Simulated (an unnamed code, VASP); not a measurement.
# Ni3GeC in two plane-wave programs, part 2 of 3

One calculation is typed for both programs; each brings its own data sets. How far apart do they land? The cell is taken from a series of runs on this material, whose earlier steps may have relaxed, scaled, displaced or heated it; both programs get it as it stands.

VASP 6.6.1 and the unnamed code.

So far: Starting point; VASP: zone-centre phonons, PBEsol.

## 2. VASP: zone-centre phonons, PBEsol (continued)

Level of this step: PBEsol, no spin polarisation; plane waves and PAW (Ni, Ge_d, C) (VASP).

Parts of OUTCAR (step 2):

```text
ion  position               nearest neighbor table
   1  0.000  0.500  0.500-   5 1.86   5 1.86   4 2.63   2 2.63   2 2.63   4 2.63   3 2.63   4 2.63
                             4 2.63   2 2.63   3 2.63   3 2.63   2 2.63   3 2.63
   2  0.500  0.500  0.000-   5 1.86   5 1.86   4 2.63   1 2.63   1 2.63   3 2.63   3 2.63   3 2.63
                             4 2.63   3 2.63   1 2.63   4 2.63   1 2.63   4 2.63
   3  0.500  0.000  0.500-   5 1.86   5 1.86   4 2.63   1 2.63   2 2.63   4 2.63   1 2.63   2 2.63
                             2 2.63   2 2.63   1 2.63   4 2.63   4 2.63   1 2.63
   4  0.000  0.000  0.000-   1 2.63   2 2.63   3 2.63   1 2.63   3 2.63   1 2.63   2 2.63   1 2.63
                             2 2.63   3 2.63   3 2.63   2 2.63
   5  0.500  0.500  0.500-   1 1.86   2 1.86   3 1.86   2 1.86   3 1.86   1 1.86

  LATTYP: Found a simple cubic cell.
 ALAT       =     3.7236458601

 Subroutine GETGRP returns: Found 48 space group operations
 (whereof 48 operations were pure point group operations)

The static configuration has the point symmetry O_h .

 Found     84 irreducible k-points:

   k-points           NKPTS =     84   k-points in BZ     NKDIM =     84   number of bands    NBANDS=     30

   dimension x,y,z NGX =    30 NGY =   30 NGZ =   30
   dimension x,y,z NGXF=    60 NGYF=   60 NGZF=   60

   ENCUT  =  600.0 eV  44.10 Ry    6.64 a.u.   7.44  7.44  7.44*2*pi/ulx,y,z

   NELECT =      48.0000    total number of electrons

 k-points in reciprocal lattice and weights: Automatic mesh
   0.00000000  0.00000000  0.00000000       0.001
   0.08333333  0.00000000  0.00000000       0.003
   0.16666667  0.00000000  0.00000000       0.003
   0.25000000  0.00000000  0.00000000       0.003
   0.33333333  0.00000000  0.00000000       0.003
   0.41666667  0.00000000  0.00000000       0.003
   0.50000000  0.00000000  0.00000000       0.002
   0.08333333  0.08333333  0.00000000       0.007
   0.16666667  0.08333333  0.00000000       0.014
[...]
0.33333333  0.33333333  0.25000000       0.014
[...]
POSITION                                       TOTAL-FORCE (eV/Angst)
 -----------------------------------------------------------------------------------
      0.00000      1.86182      1.86182         0.000000      0.000000      0.000000
      1.86182      1.86182      0.00000         0.000000      0.000000      0.000000
      1.86182      0.00000      1.86182         0.000000      0.000000      0.000000
      0.00000      0.00000      0.00000         0.000000      0.000000      0.000000
      1.86182      1.86182      1.86182         0.000000      0.000000      0.000000
 -----------------------------------------------------------------------------------
    total drift:                                0.000000      0.000000     -0.000000

 Eigenvectors and eigenvalues of the dynamical matrix
 ----------------------------------------------------

   1 f  =   19.647394 THz   123.448217 2PiTHz  655.366517 cm-1    81.255056 meV
             X         Y         Z           dx          dy          dz
      0.000000  1.861823  1.861823    -0.000000    0.000000    0.039921
      1.861823  1.861823  0.000000     0.000000    0.000000   -0.450249
      1.861823  0.000000  1.861823     0.000000   -0.000000    0.039921
      0.000000  0.000000  0.000000    -0.000000   -0.000000   -0.029071
      1.861823  1.861823  1.861823     0.000000    0.000000    0.890642

   2 f  =   19.647394 THz   123.448217 2PiTHz  655.366517 cm-1    81.255056 meV
             X         Y         Z           dx          dy          dz
      0.000000  1.861823  1.861823     0.003137   -0.039920    0.000000
      1.861823  1.861823  0.000000    -0.000278   -0.039920   -0.000000
      1.861823  0.000000  1.861823    -0.000278    0.450238    0.000000
      0.000000  0.000000  0.000000     0.000203    0.029070   -0.000000
      1.861823  1.861823  1.861823    -0.006204   -0.890620    0.000000

   3 f  =   19.647394 THz   123.448217 2PiTHz  655.366517 cm-1    81.255056 meV
             X         Y         Z           dx          dy          dz
      0.000000  1.861823  1.861823    -0.450238   -0.000278   -0.000000
      1.861823  1.861823  0.000000     0.039920   -0.000278    0.000000
      1.861823  0.000000  1.861823     0.039920    0.003137    0.000000
      0.000000  0.000000  0.000000    -0.029070    0.000203   -0.000000
      1.861823  1.861823  1.861823     0.890620   -0.006204   -0.000000

   4 f  =    4.000356 THz    25.134977 2PiTHz  133.437509 cm-1    16.544135 meV
             X         Y         Z           dx          dy          dz
      0.000000  1.861823  1.861823     0.124155    0.228539    0.002843
      1.861823  1.861823  0.000000     0.076021    0.228539    0.004643
      1.861823  0.000000  1.861823     0.076021    0.373244    0.002843
      0.000000  0.000000  0.000000    -0.265333   -0.797664   -0.009922
      1.861823  1.861823  1.861823     0.047289    0.142164    0.001768

   5 f  =    4.000356 THz    25.134977 2PiTHz  133.437509 cm-1    16.544135 meV
             X         Y         Z           dx          dy          dz
      0.000000  1.861823  1.861823    -0.371767    0.075977   -0.020676
      1.861823  1.861823  0.000000    -0.227634    0.075977   -0.033768
      1.861823  0.000000  1.861823    -0.227634    0.124084   -0.020676
      0.000000  0.000000  0.000000     0.794506   -0.265180    0.072166
      1.861823  1.861823  1.861823    -0.141601    0.047262   -0.012862

   6 f  =    4.000356 THz    25.134977 2PiTHz  133.437509 cm-1    16.544135 meV
             X         Y         Z           dx          dy          dz
      0.000000  1.861823  1.861823     0.033504   -0.003839   -0.239962
      1.861823  1.861823  0.000000     0.020515   -0.003839   -0.391900
      1.861823  0.000000  1.861823     0.020515   -0.006270   -0.239962
      0.000000  0.000000  0.000000    -0.071602    0.013400    0.837533
      1.861823  1.861823  1.861823     0.012761   -0.002388   -0.149270

   7 f  =    3.227212 THz    20.277171 2PiTHz  107.648205 cm-1    13.346670 meV
             X         Y         Z           dx          dy          dz
      0.000000  1.861823  1.861823    -0.060692    0.021946   -0.462792
      1.861823  1.861823  0.000000     0.043680    0.021946    0.643024
      1.861823  0.000000  1.861823     0.043680   -0.030492   -0.462792
      0.000000  0.000000  0.000000    -0.009591   -0.004819    0.101617
      1.861823  1.861823  1.861823    -0.034910   -0.017539    0.369874

   8 f  =    3.227212 THz    20.277171 2PiTHz  107.648205 cm-1    13.346670 meV
             X         Y         Z           dx          dy          dz
      0.000000  1.861823  1.861823    -0.569193   -0.218974    0.028281
      1.861823  1.861823  0.000000     0.409654   -0.218974   -0.039295
      1.861823  0.000000  1.861823     0.409654    0.304252    0.028281
      0.000000  0.000000  0.000000    -0.089949    0.048081   -0.006210
      1.861823  1.861823  1.861823    -0.327405    0.175009   -0.022603

   9 f  =    3.227212 THz    20.277171 2PiTHz  107.648205 cm-1    13.346670 meV
             X         Y         Z           dx          dy          dz
      0.000000  1.861823  1.861823     0.300716   -0.410043   -0.039872
      1.861823  1.861823  0.000000    -0.216428   -0.410043    0.055400
      1.861823  0.000000  1.861823    -0.216428    0.569732   -0.039872
      0.000000  0.000000  0.000000     0.047522    0.090034    0.008755
      1.861823  1.861823  1.861823     0.172975    0.327715    0.031866

  10 f/i=    0.015282 THz     0.096022 2PiTHz    0.509767 cm-1     0.063203 meV
             X         Y         Z           dx          dy          dz
      0.000000  1.861823  1.861823    -0.019490    0.005832   -0.472663
      1.861823  1.861823  0.000000    -0.019463    0.005832   -0.473308
      1.861823  0.000000  1.861823    -0.019463    0.005840   -0.472663
      0.000000  0.000000  0.000000    -0.021845    0.006545   -0.530496
      1.861823  1.861823  1.861823    -0.008821    0.002643   -0.214217

  11 f/i=    0.015282 THz     0.096022 2PiTHz    0.509767 cm-1     0.063203 meV
             X         Y         Z           dx          dy          dz
      0.000000  1.861823  1.861823     0.032150    0.471987    0.004501
      1.861823  1.861823  0.000000     0.032106    0.471987    0.004508
      1.861823  0.000000  1.861823     0.032106    0.472632    0.004501
      0.000000  0.000000  0.000000     0.036035    0.529738    0.005052
      1.861823  1.861823  1.861823     0.014551    0.213910    0.002040

  12 f/i=    0.015282 THz     0.096022 2PiTHz    0.509767 cm-1     0.063203 meV
             X         Y         Z           dx          dy          dz
      0.000000  1.861823  1.861823     0.472251   -0.031892   -0.019813
      1.861823  1.861823  0.000000     0.471607   -0.031892   -0.019840
      1.861823  0.000000  1.861823     0.471607   -0.031935   -0.019813
      0.000000  0.000000  0.000000     0.529311   -0.035794   -0.022238
      1.861823  1.861823  1.861823     0.213738   -0.014454   -0.008980

  13 f/i=    2.781832 THz    17.478764 2PiTHz   92.791920 cm-1    11.504727 meV
             X         Y         Z           dx          dy          dz
      0.000000  1.861823  1.861823     0.000000    0.028870   -0.123325
      1.861823  1.861823  0.000000    -0.695671   -0.028870    0.000000
      1.861823  0.000000  1.861823     0.695671   -0.000000    0.123325
      0.000000  0.000000  0.000000    -0.000000   -0.000000    0.000000
      1.861823  1.861823  1.861823     0.000000   -0.000000   -0.000000

  14 f/i=    2.781832 THz    17.478764 2PiTHz   92.791920 cm-1    11.504727 meV
             X         Y         Z           dx          dy          dz
      0.000000  1.861823  1.861823     0.000000    0.644635   -0.280358
      1.861823  1.861823  0.000000     0.076452   -0.644635    0.000000
      1.861823  0.000000  1.861823    -0.076452    0.000000    0.280358
      0.000000  0.000000  0.000000     0.000000    0.000000    0.000000
      1.861823  1.861823  1.861823     0.000000    0.000000   -0.000000

  15 f/i=    2.781832 THz    17.478764 2PiTHz   92.791920 cm-1    11.504727 meV
             X         Y         Z           dx          dy          dz
      0.000000  1.861823  1.861823     0.000000   -0.289157   -0.637331
      1.861823  1.861823  0.000000     0.100983    0.289157    0.000000
      1.861823  0.000000  1.861823    -0.100983    0.000000    0.637331
      0.000000  0.000000  0.000000     0.000000    0.000000    0.000000
      1.861823  1.861823  1.861823     0.000000    0.000000   -0.000000

 ELASTIC MODULI CONTR FROM IONIC RELAXATION (kBar)
 Direction    XX          YY          ZZ          XY          YZ          ZX
 --------------------------------------------------------------------------------
 XX           0.0000      0.0000      0.0000      0.0000      0.0000      0.0000
 YY           0.0000      0.0000      0.0000      0.0000      0.0000      0.0000
 ZZ           0.0000      0.0000      0.0000      0.0000      0.0000      0.0000
 XY           0.0000      0.0000      0.0000      0.0000      0.0000      0.0000
 YZ           0.0000      0.0000      0.0000      0.0000      0.0000      0.0000
 ZX           0.0000      0.0000      0.0000      0.0000      0.0000      0.0000
 --------------------------------------------------------------------------------
```

This run has no spin polarisation, so a moment on Ni, if there is one, isn't seen.

[end of part 2 of 3]

[Lines on the potential files, build, host, timing and source positions are cut from VASP's logs without a mark.]

[Logs are printed without paths, hosts, clocks, repeated set-up lines and the standing remarks that a program may print on its own settings, such as how far it seeks lower states.]

[Hosts, paths, dates, database ids (printed as entryN), source tags and the programs' standing remarks are cut or masked in the printed files.]

[VASP runs that did not converge can be left out without a line of their own.]
